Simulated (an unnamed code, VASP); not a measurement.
# Cross-check of CeIn3 between VASP and the unnamed code, part 2 of 3

Wanted: the spread between two codes on one cell, functional and k mesh.

VASP 6.6.1 and the unnamed code.

So far: Starting point; VASP: single point, PBEsol.

In doubt: a part-filled 4f shell, where there is one, can sit in one of many states, so energies may not be the lowest and differences between runs may mislead; derivatives with an open 4f shell can jump between states, which bears on forces and vibrations.

## Step 3: unnamed code: single point, PBEsol

Level of this step: the unnamed code beside VASP: Kohn-Sham DFT, plane waves, PBEsol (unnamed code).

The unnamed code runs on its default PAW (the set named soft_2) files.

The same cell, functional, mesh and smearing now go to the unnamed code, which takes its cutoff from its data sets.

File input.yaml:

```yaml
crystal:
  lattice:
    - [4.69074, 0.0, 0.0]
    - [0.0, 4.69074, 0.0]
    - [0.0, 0.0, 9.38148]
  atoms:
    - { symbol: Ce, position: [0.0, 0.0, 0.0], spin: 1.0 }
    - { symbol: Ce, position: [0.0, 0.0, 0.5], spin: -1.0 }
    - { symbol: In, position: [0.5, 0.5, 0.0] }
    - { symbol: In, position: [0.5, 0.5, 0.5] }
    - { symbol: In, position: [0.5, 0.0, 0.25] }
    - { symbol: In, position: [0.5, 0.0, 0.75] }
    - { symbol: In, position: [0.0, 0.5, 0.25] }
    - { symbol: In, position: [0.0, 0.5, 0.75] }
hamiltonian:
  xc: pbesol
  pseudopotentials: { kind: paw }
magnetization:
  spin_polarized: true
kpoints:
  mp_grid: { grid: [8, 8, 4] }
scf:
  occupations: { method: methfessel_paxton, width: 0.15 }
  n_extra_bands: 9
output:
  forces: true
  stress: true
  eigenvalues: true
  write_density: true
  write_potential: true
  elf: true
  volumetric_format: npy
```

Launch:

```
$ dft run input.yaml --threads 4 --pin off --max-ram 9216MiB --backend cpu --events-out ev --progress --plain --runs-dir out
```

Numbers of over 12 decimals in the logs are rounded to 6 here.

Log:

```text
scf.n_extra_bands = 9 over 51 filled bands (N_el = 102.0): the run solves 60 bands
Engine: dft, aarch64-unknown-linux-gnu
Pseudopotentials: kind: paw
Pseudopotential: Ce, paw, valence charge 12, recommended cutoff 420 eV (normal), Ce.paw
Pseudopotential: In, paw, valence charge 13, recommended cutoff 420 eV (normal), In.paw
Functional definition: PBEsol
  exchange = pbesol_x
  correlation = pbesol_c
Crystal: 8 atoms, lattice volume = 206.421 Å³
Basis set: ecut = 420 eV, 4047 PW (Γ), exchange–correlation on 64×64×128 points (8 copies of the dense FFT grid, shifted against one another)
Bands: 60, of which v1, the nominal top of the filled ones, is band 51 counted from 1 (50 counted from 0)
Symmetry: 16 space group operations
Space group: P4/mmm (ITA 123), of the structure as read, at distance tolerance 5.9e-5 Å
Magnetic group: BNS 123.348 (UNI 1008), of the structure as read, at distance tolerance 5.9e-5 Å
k-points: 45 of 256
Non-local potential: Ce, projectors of the file, l = 0: 3, l = 1: 2, l = 2: 2, l = 3: 3
Non-local potential: In, projectors of the file, l = 0: 2, l = 1: 2, l = 2: 2, l = 3: 2
PAW form: soft (Blöchl's): semilocal exchange-correlation on the pseudo side does not see the compensation charge
PAW frozen core: Ce, regenerated for the run's functional, and the local potential with it (the file was generated under x = pbe(κ = 0.804, μ = 0.219515), c = pbe(β = 0.066725))
PAW frozen core: In, regenerated for the run's functional, and the local potential with it (the file was generated under x = pbe(κ = 0.804, μ = 0.219515), c = pbe(β = 0.066725))
PAW one-centre angular grid: Ce, 590 points (default); XC on 64 Gauss nodes
PAW one-centre angular grid: In, 590 points (default); XC on 64 Gauss nodes
Initial density: superposition of atomic densities (chi_scale 0.1, normalization cell, long waves kept (reshape's long-wave potential 0.00 eV rms))
Starting moments: Σ|m| = 2 μB on 2 of 8 sites
Starting magnetic order: antiferromagnet; a translation exchanges its spin sublattices: spin-degenerate at every k-point
Initial wavefunctions: pseudopotential atomic-orbital guess
Functional: x = pbesol(κ = 0.804, μ = 0.123457), c = pbesol(β = 0.046)
SCF iter   1: F=—  HF=-46127.539314 eV  |F-HF|=—  |Δ(HF+E_count)|=         —  Δρ=5.18e-2 (↑5.18e-2 ↓5.18e-2)  dr2=1.09e1  dr2_m=4.84e-1  M=0.000 μB ∫|m|=1.481 μB  β_m=0.30  ethr=3.10e-3  ⟨swp⟩=6.4  Hψ=9437  notcnv=0
Mixer restart at iter 1: flushing history
preconditioner: auto → Kerker (q_TF=auto, 2.426 Å⁻¹)  [metal: Δε(μ)=0.018 eV  Ē_g=12.020 eV  σ=0.150 eV  W_gap=0.07  n_scr=54 (ndim 8)  ℏωp=25.6 eV  f_vac=0.001  D(μ)=10.19/eV (n_scr^D=76)]
spin=Collinear: Kerker preconditioning applied to the charge; magnetization (m = ρ↑ − ρ↓) channel mixes plain (no charge-response kernel on spin).
SCF iter   2: F=—  HF=-46126.767689 eV  |F-HF|=—  |Δ(HF+E_count)|=   7.72e-1  Δρ=3.60e-2 (↑3.60e-2 ↓3.60e-2)  dr2=5.21e0  dr2_m=2.62e-1  M=0.000 μB ∫|m|=1.627 μB  β_m=0.58  ethr=3.10e-3  ⟨swp⟩=5.8  Hψ=6563  notcnv=0  defer=38
SCF iter   3: F=—  HF=-46116.714696 eV  |F-HF|=—  |Δ(HF+E_count)|=    1.01e1  Δρ=6.27e-2 (↑6.27e-2 ↓6.27e-2)  dr2=6.40e0  dr2_m=6.34e0  M=0.000 μB ∫|m|=1.899 μB  β_m=0.49  ethr=3.10e-3  ⟨swp⟩=8.6  Hψ=10620  notcnv=1  defer=21  recentre
SCF iter   4: F=—  HF=-46125.628161 eV  |F-HF|=—  |Δ(HF+E_count)|=    8.91e0  Δρ=1.33e-2 (↑1.33e-2 ↓1.33e-2)  dr2=6.10e-1  dr2_m=1.39e-1  M=0.000 μB ∫|m|=0.813 μB  β_m=0.75  ethr=3.10e-3  ⟨swp⟩=5.1  Hψ=4727  notcnv=0  defer=75
SCF iter   5: F=—  HF=-46110.872997 eV  |F-HF|=—  |Δ(HF+E_count)|=    1.48e1  Δρ=6.32e-2 (↑6.32e-2 ↓6.32e-2)  dr2=1.01e1  dr2_m=5.74e0  M=0.000 μB ∫|m|=2.085 μB  β_m=0.87  ethr=5.98e-4  ⟨swp⟩=6.2  Hψ=7903  notcnv=0  defer=11  recentre
SCF iter   6: F=—  HF=-46125.325546 eV  |F-HF|=—  |Δ(HF+E_count)|=    1.45e1  Δρ=3.12e-2 (↑3.12e-2 ↓3.12e-2)  dr2=2.04e-1  dr2_m=1.81e0  M=0.000 μB ∫|m|=0.878 μB  β_m=0.55  ethr=5.98e-4  ⟨swp⟩=6.0  Hψ=7447  notcnv=0  defer=27
SCF iter   7: F=—  HF=-46122.845836 eV  |F-HF|=—  |Δ(HF+E_count)|=         —  Δρ=3.58e-2 (↑3.58e-2 ↓3.58e-2)  dr2=1.91e0  dr2_m=2.06e0  M=0.000 μB ∫|m|=1.156 μB  β_m=0.55  ethr=2.00e-4  ⟨swp⟩=4.2  Hψ=4431  notcnv=0  defer=3
Mixer restart at iter 7: flushing history
SCF iter   8: F=—  HF=-46125.086244 eV  |F-HF|=—  |Δ(HF+E_count)|=    2.24e0  Δρ=2.25e-2 (↑2.25e-2 ↓2.25e-2)  dr2=1.68e-1  dr2_m=9.29e-1  M=0.000 μB ∫|m|=1.709 μB  β_m=0.78  ethr=2.00e-4  ⟨swp⟩=12.0  Hψ=14148  notcnv=0  defer=27
[...]
Mixer restart at iter 13: flushing history
iteration 13: the input's own smearing fills from here on; a Gaussian of 0.15 eV has filled iterations ahead of it
SCF iter  14: F=—  HF=-46125.528716 eV  |F-HF|=—  |Δ(HF+E_count)|=   3.19e-2  S|Δr|=    0.00e0  Δρ=1.04e-2 (↑1.04e-2 ↓1.04e-2)  dr2=5.56e-1  dr2_m=1.01e-1  M=0.000 μB ∫|m|=2.028 μB  β_m=0.35  ethr=1.73e-8  ⟨swp⟩=8.6  Hψ=13009  notcnv=0  defer=2  recentre
SCF iter  15: F=—  HF=-46125.496233 eV  |F-HF|=—  |Δ(HF+E_count)|=   3.25e-2  S|Δr|=    0.00e0  Δρ=2.81e-4 (↑2.81e-4 ↓2.81e-4)  dr2=5.40e-4  dr2_m=3.13e-5  M=0.000 μB ∫|m|=1.684 μB  β_m=0.44  ethr=1.73e-8  ⟨swp⟩=8.0  Hψ=12498  notcnv=0  defer=1
SCF iter  16: F=—  HF=-46125.496492 eV  |F-HF|=—  |Δ(HF+E_count)|=   2.59e-4  S|Δr|=    0.00e0  Δρ=4.16e-4 (↑4.16e-4 ↓4.16e-4)  dr2=4.42e-4  dr2_m=2.42e-4  M=0.000 μB ∫|m|=1.716 μB  β_m=0.62  ethr=1.73e-8  ⟨swp⟩=4.0  Hψ=6020  notcnv=0
SCF iter  17: F=—  HF=-46125.496535 eV  |F-HF|=—  |Δ(HF+E_count)|=   4.31e-5  S|Δr|=    0.00e0  Δρ=1.92e-4 (↑1.92e-4 ↓1.92e-4)  dr2=1.19e-4  dr2_m=4.72e-5  M=0.000 μB ∫|m|=1.719 μB  β_m=0.59  ethr=1.73e-8  ⟨swp⟩=4.1  Hψ=5993  notcnv=0
SCF iter  18: F=—  HF=-46125.496535 eV  |F-HF|=—  |Δ(HF+E_count)|=   1.12e-7  S|Δr|=    0.00e0  Δρ=1.15e-5 (↑1.15e-5 ↓1.15e-5)  dr2=3.83e-7  dr2_m=1.33e-7  M=0.000 μB ∫|m|=1.718 μB  β_m=0.75  ethr=1.73e-8  ⟨swp⟩=3.7  Hψ=5657  notcnv=0
SCF iter  19: F=—  HF=-46125.496535 eV  |F-HF|=—  |Δ(HF+E_count)|=   1.50e-7  S|Δr|=    0.00e0  Δρ=5.54e-6 (↑5.54e-6 ↓5.54e-6)  dr2=2.41e-7  dr2_m=1.17e-8  M=0.000 μB ∫|m|=1.718 μB  β_m=0.78  ethr=3.75e-10  ⟨swp⟩=3.7  Hψ=5702  notcnv=0
iter 20 did not close the SCF: its close was put off for a magnetic moment that had not settled (scf_convergence_deferred on its scf_iter line)
SCF iter  20: F=-46125.496535 eV  HF=-46125.496535 eV  |F-HF|=1.56e-8  |Δ(HF+E_count)|=   1.51e-9  S|Δr|=    0.00e0  Δρ=2.35e-6 (↑2.35e-6 ↓2.35e-6)  dr2=2.03e-8  dr2_m=6.17e-9  M=0.000 μB ∫|m|=1.719 μB  β_m=0.89  ethr=9.80e-11  ⟨swp⟩=18.2  Hψ=25591  notcnv=0
SCF iter  21: F=-46125.496535 eV  HF=-46125.496535 eV  |F-HF|=2.91e-10  |Δ(HF+E_count)|=  3.06e-10  S|Δr|=    0.00e0  Δρ=3.32e-7 (↑3.32e-7 ↓3.32e-7)  dr2=5.62e-10  dr2_m=7.06e-11  M=0.000 μB ∫|m|=1.719 μB  ethr=1.99e-11  ⟨swp⟩=6.4  Hψ=17911  notcnv=0
SCF 1 converged in 21 iterations: F = -46125.496535 eV  dr2 = 5.62e-10
  greatest PAW one-centre occupation: 0.981 electrons in one spin orbital (limit 2), on the In atom at site 3 (counted from 0), in its partial waves of l = 2
this state was not tested for a lower state beside it, because cold or Methfessel-Paxton smearing, or corrected tetrahedra, fill the levels in a way that the test cannot read (fill_not_monotonic; see scf.lower_state_search)
SCF converged after 21 iterations
Magnetization: 0.0000 μB (51.0000 up, 51.0000 down)
Absolute magnetization: 1.7209 μB (∫|ρ↑−ρ↓|, with the PAW one-centre terms)
Spin contamination: 0.6125 ħ² per cell (⟨S²⟩ above its minimum at these occupations)
Per-site moments (μB) at R_I (Å): [(-0.749240, 1.368202), (0.749240, 1.368202), (-0.017922, 1.368202), (0.017922, 1.368202), (2.2171069685758826e-18, 1.368202), (3.3798437437474666e-18, 1.368202), (7.78485393249682e-18, 1.368202), (-2.1879032201734813e-18, 1.368202)]
Free energy (F): -46125.496535 eV
Harris-Foulkes:  -46125.496535 eV  (|F-HF|=2.91e-10)
Internal energy: -46125.502839 eV  (E = F + TS)
E sigma→0 (E₀):  -46125.498111 eV
Entropy (-TS):   0.006303 eV (0.788 meV/atom)
Fermi energy:    11.759746 eV
--- Per-component energies (eV) ---
  E_band       = -76.874146
  E_kinetic    = 2198.773065
  E_local      = -7015.469569  (includes V_loc(G=0)·N_el)
  E_nonlocal   = 2123.601548
  E_hartree    = 2724.616251
  E_xc         = -1728.497835
  E_vxc        = -1098.557099  (∫ρ·V_xc dr)
  E_paw        = -35273.180761  (= ΣΔE_a)
  E_vpaw       = -1734.455168  (= ΣTr[D̂ρ^β])
  E_aug_tail   = 0.000150  (compensation charges beyond the density's cutoff)
  E_ewald      = -9157.213693
  E_core_change = 1.868006  (= ΣΔE_core)
  E_smearing   = 0.006303  (= −TS)
  E_closure    = -0.000000  (closes the sum)
  Σ components = -46125.496535   (vs F -46125.496535, Δ=0.00e0)
--- Forces (eV/Å), atoms counted from 1 ---
  atom   1  Ce     0.00000000     0.00000000     0.00000000
  atom   2  Ce    -0.00000000     0.00000000     0.00000000
  atom   3  In     0.00000000    -0.00000000     0.00000000
  atom   4  In    -0.00000000    -0.00000000     0.00000000
  atom   5  In    -0.00000000     0.00000000    -0.00000000
  atom   6  In    -0.00000000     0.00000000     0.00000000
  atom   7  In     0.00000000     0.00000000    -0.00000000
  atom   8  In     0.00000000     0.00000000     0.00000000
  max |Σ_I F_I| component: 5.76e-29 eV/Å
--- Stress (GPa, compression-positive) ---
       -2.506918       0.000000       0.000000
        0.000000      -2.506918       0.000000
        0.000000       0.000000      -2.441094
  P = ⅓ Tr σ = -2.4850 GPa (-24.850 kbar)
--- Band table (eV; the first three rows and the last of 90) ---
  k-point 0 ↑: bands = [... 47 lower, 10.6179, 10.6179, 10.7091, 11.7586, 11.7586, 11.9228, 12.0932, 12.1243, ... 5 higher]
  k-point 1 ↑: bands = [... 47 lower, 10.6005, 10.9857, 11.1575, 11.7483, 11.7483, 11.9165, 12.0204, 12.1481, ... 5 higher]
  k-point 2 ↑: bands = [... 47 lower, 10.5281, 11.5512, 11.5710, 11.6607, 11.7370, 11.7370, 11.8959, 12.1513, ... 5 higher]
  k-point 44 ↓: bands = [... 47 lower, 10.1103, 10.7658, 10.7658, 10.7779, 10.7779, 11.9012, 11.9012, 11.9392, ... 5 higher]
```

Elapsed: 65 s, on 4 threads of Arm Neoverse N1, shared host; peak memory 1.1 GiB.

Reading the cycles: dr2 is the Hartree energy of the density residual (eV), the measure of convergence; HF is the Harris–Foulkes estimate of the energy, which meets the free energy F at convergence.

The run ends at a pressure of -2.48 GPa.

## Step 4: Comparison

Known differences besides the potentials themselves: the cutoff is 420 eV in the unnamed code and 400 eV in VASP; the unnamed code makes its cores anew for this functional, VASP keeps those of its PBE data sets; VASP leaves aspherical gradient terms in its spheres out (LASPH is not set), the unnamed code keeps them; site moments are counted in spheres of each program's own size. Total energies have different zeros and are not compared.

The two programs side by side:

| quantity | unnamed code | VASP | difference |
| --- | --- | --- | --- |
| pressure (GPa) | -2.48 | -2.75 | +0.26 |
| moment on Ce1 (μB) | 0.75 | 0.69 | +0.06 |
| moment on Ce2 (μB) | -0.75 | -0.69 | -0.06 |

Without spin-orbit coupling the overall direction of the spins is arbitrary; the signs of the unnamed code's moments are turned here to match VASP's.

## Step 5: unnamed code: single point, PBE

With cell and atoms fixed, the geometry can't cause a difference; cores, projectors, grids and the points listed under the comparison can.

The cell is taken from a series of VASP runs on this material, whose earlier steps may have relaxed, scaled or displaced it; both programs get it as it stands.

input.yaml: that of step 3 with these lines changed.

```diff
@@ -15,3 +15,3 @@
 hamiltonian:
-  xc: pbesol
+  xc: pbe
   pseudopotentials: { kind: paw }
@@ -28,5 +28 @@
   eigenvalues: true
-  write_density: true
-  write_potential: true
-  elf: true
-  volumetric_format: npy
```

Log:

```text
[...]
Crystal: 8 atoms, lattice volume = 206.421 Å³
Basis set: ecut = 420 eV, 4047 PW (Γ), exchange–correlation on 64×64×128 points (8 copies of the dense FFT grid, shifted against one another)
Bands: 60, of which v1, the nominal top of the filled ones, is band 51 counted from 1 (50 counted from 0)
Symmetry: 16 space group operations
[...]
k-point 1 ↑: bands = [... 47 lower, 10.7788, 11.1707, 11.3376, 11.9158, 11.9158, 12.1077, 12.2548, 12.3843, ... 5 higher]
  k-point 2 ↑: bands = [... 47 lower, 10.7063, 11.7255, 11.7810, 11.8511, 11.9050, 11.9050, 12.1069, 12.4275, ... 5 higher]
  k-point 44 ↓: bands = [... 47 lower, 10.2984, 10.9396, 10.9396, 10.9506, 10.9506, 12.0657, 12.0657, 12.1118, ... 5 higher]
[key lines of the parts left out:]
SCF converged after 23 iterations
Magnetization: 0.0000 μB (51.0000 up, 51.0000 down)
Free energy (F): -46741.621297 eV
Fermi energy:    11.934929 eV
P = ⅓ Tr σ = 0.9535 GPa (9.535 kbar)
```

Elapsed: 62 s, on 4 threads; peak memory 1.1 GiB; 4.1 min of CPU time.

The run ends at a pressure of 0.95 GPa.

## Step 6: VASP: single point, PBE

The same cell, functional, mesh and smearing now go to VASP, with its own data sets and cutoff.

File INCAR:

```
SYSTEM = CeIn3
PREC = Accurate
ENCUT = 400
EDIFF = 1E-06
NELM = 150
ISMEAR = 1
SIGMA = 0.15
LREAL = .FALSE.
ALGO = Normal
GGA = PE
NBANDS = 67
ISPIN = 2
MAGMOM = 1 -1 0 0 0 0 0 0
LMAXMIX = 6
AMIX = 0.2
BMIX = 1E-04
AMIX_MAG = 0.8
BMIX_MAG = 1E-04
LORBIT = 11
LWAVE = .FALSE.
LCHARG = .FALSE.
KPAR = 4
```

File POSCAR:

```
CeIn3
1.0
    4.6907400000      0.0000000000      0.0000000000
    0.0000000000      4.6907400000      0.0000000000
    0.0000000000      0.0000000000      9.3814800000
Ce In
2 6
Direct
    0.0000000000      0.0000000000      0.0000000000
    0.0000000000      0.0000000000      0.5000000000
    0.5000000000      0.5000000000      0.0000000000
    0.5000000000      0.5000000000      0.5000000000
    0.5000000000      0.0000000000      0.2500000000
    0.5000000000      0.0000000000      0.7500000000
    0.0000000000      0.5000000000      0.2500000000
    0.0000000000      0.5000000000      0.7500000000
```

File KPOINTS:

```
Automatic mesh
0
Gamma
8 8 4
0 0 0
```

The projector-augmented-wave data sets are Ce and In_d (PBE family, release 64).

Launch:

```
$ mpirun -np 4 vasp_std
```

Log:

```text
[banner, memory and clock lines left out]
running    4 mpi-ranks, on    1 nodes
[...]
LDA part: xc-table for (Slater+PW92), standard interpolation
 POSCAR, INCAR and KPOINTS ok, starting setup
[...]
entering main loop
       N       E                     dE             d eps       ncg     rms          rms(c)
DAV:   1     0.105942926244E+04    0.10594E+04   -0.38256E+04 12060   0.178E+03
DAV:   2     0.193646750940E+03   -0.86578E+03   -0.80667E+03 12060   0.429E+02
DAV:   3    -0.857507306575E+01   -0.20222E+03   -0.19191E+03 14662   0.215E+02
DAV:   4    -0.301136382032E+02   -0.21539E+02   -0.20092E+02 15203   0.692E+01
[...]
DAV:  15    -0.305479753594E+02   -0.15521E-04   -0.36171E-05 14696   0.188E-02    0.534E-02
DAV:  16    -0.305479672854E+02    0.80740E-05   -0.21744E-05 13932   0.171E-02    0.949E-03
DAV:  17    -0.305479666513E+02    0.63407E-06   -0.25742E-06 11591   0.819E-03
   1 F= -.30547967E+02 E0= -.30551702E+02  d E =0.112059E-01  mag=     0.0000
```

Parts of OUTCAR (step 6):

```text
  Total        0.8042188      0.8042188      0.8820188      0.0000000      0.0000000     -0.0000000
  in kB        6.2421000      6.2421000      6.8459595      0.0000000      0.0000000     -0.0000000
  external PRESSURE =       6.4433865 kB  Pullay stress =       0.0000000 kB

 POSITION                                       TOTAL-FORCE (eV/Angst)
 -----------------------------------------------------------------------------------
      0.00000      0.00000      0.00000        -0.000000     -0.000000      0.000000
      0.00000      0.00000      4.69074        -0.000000     -0.000000      0.000000
      2.34537      2.34537      0.00000        -0.000000     -0.000000     -0.000000
      2.34537      2.34537      4.69074        -0.000000     -0.000000     -0.000000
      2.34537      0.00000      2.34537        -0.000000      0.000000      0.000000
      2.34537      0.00000      7.03611        -0.000000      0.000000      0.000000
      0.00000      2.34537      2.34537         0.000000      0.000000      0.000000
      0.00000      2.34537      7.03611        -0.000000      0.000000      0.000000
 -----------------------------------------------------------------------------------
    total drift:                                0.000000      0.000000     -0.000000

  FREE ENERGIE OF THE ION-ELECTRON SYSTEM (eV)
  ---------------------------------------------------
  free  energy   TOTEN  =       -30.5479666513 eV

  energy  without entropy=      -30.5591725091  energy(sigma->0) =      -30.55170194

 magnetization (x)
# of ion       s       p       d       f       tot
--------------------------------------------------
    1       -0.002  -0.003   0.020   0.711   0.725
    2        0.002   0.003  -0.020  -0.711  -0.725
    3        0.000   0.012   0.000   0.000   0.012
    4       -0.000  -0.012  -0.000   0.000  -0.012
    5        0.000   0.000   0.000   0.000   0.000
    6        0.000   0.000   0.000   0.000   0.000
    7        0.000   0.000   0.000   0.000   0.000
    8        0.000   0.000   0.000   0.000   0.000
--------------------------------------------------
tot          0.000   0.000   0.000  -0.000  -0.000

[... 2 parts as in an earlier step ...]

[... 1 further part left out ...]
[key lines of the parts left out:]
E-fermi :   8.0775
```

The run ends at a pressure of 0.64 GPa.

## Step 7: Comparison

Compared:

| quantity | unnamed code | VASP | difference |
| --- | --- | --- | --- |
| pressure (GPa) | 0.95 | 0.64 | +0.31 |
| moment on Ce1 (μB) | 0.79 | 0.72 | +0.07 |
| moment on Ce2 (μB) | -0.79 | -0.72 | -0.07 |

(Continued in part 3 of 3.)

[Lines on the potential files, build, host, timing and source positions are cut from VASP's logs without a mark.]

[Logs are printed without paths, hosts, clocks, repeated set-up lines and the standing remarks that a program may print on its own settings, such as how far it seeks lower states.]

[Hosts, paths, dates, database ids (printed as entryN), source tags and the programs' standing remarks are cut or masked in the printed files.]
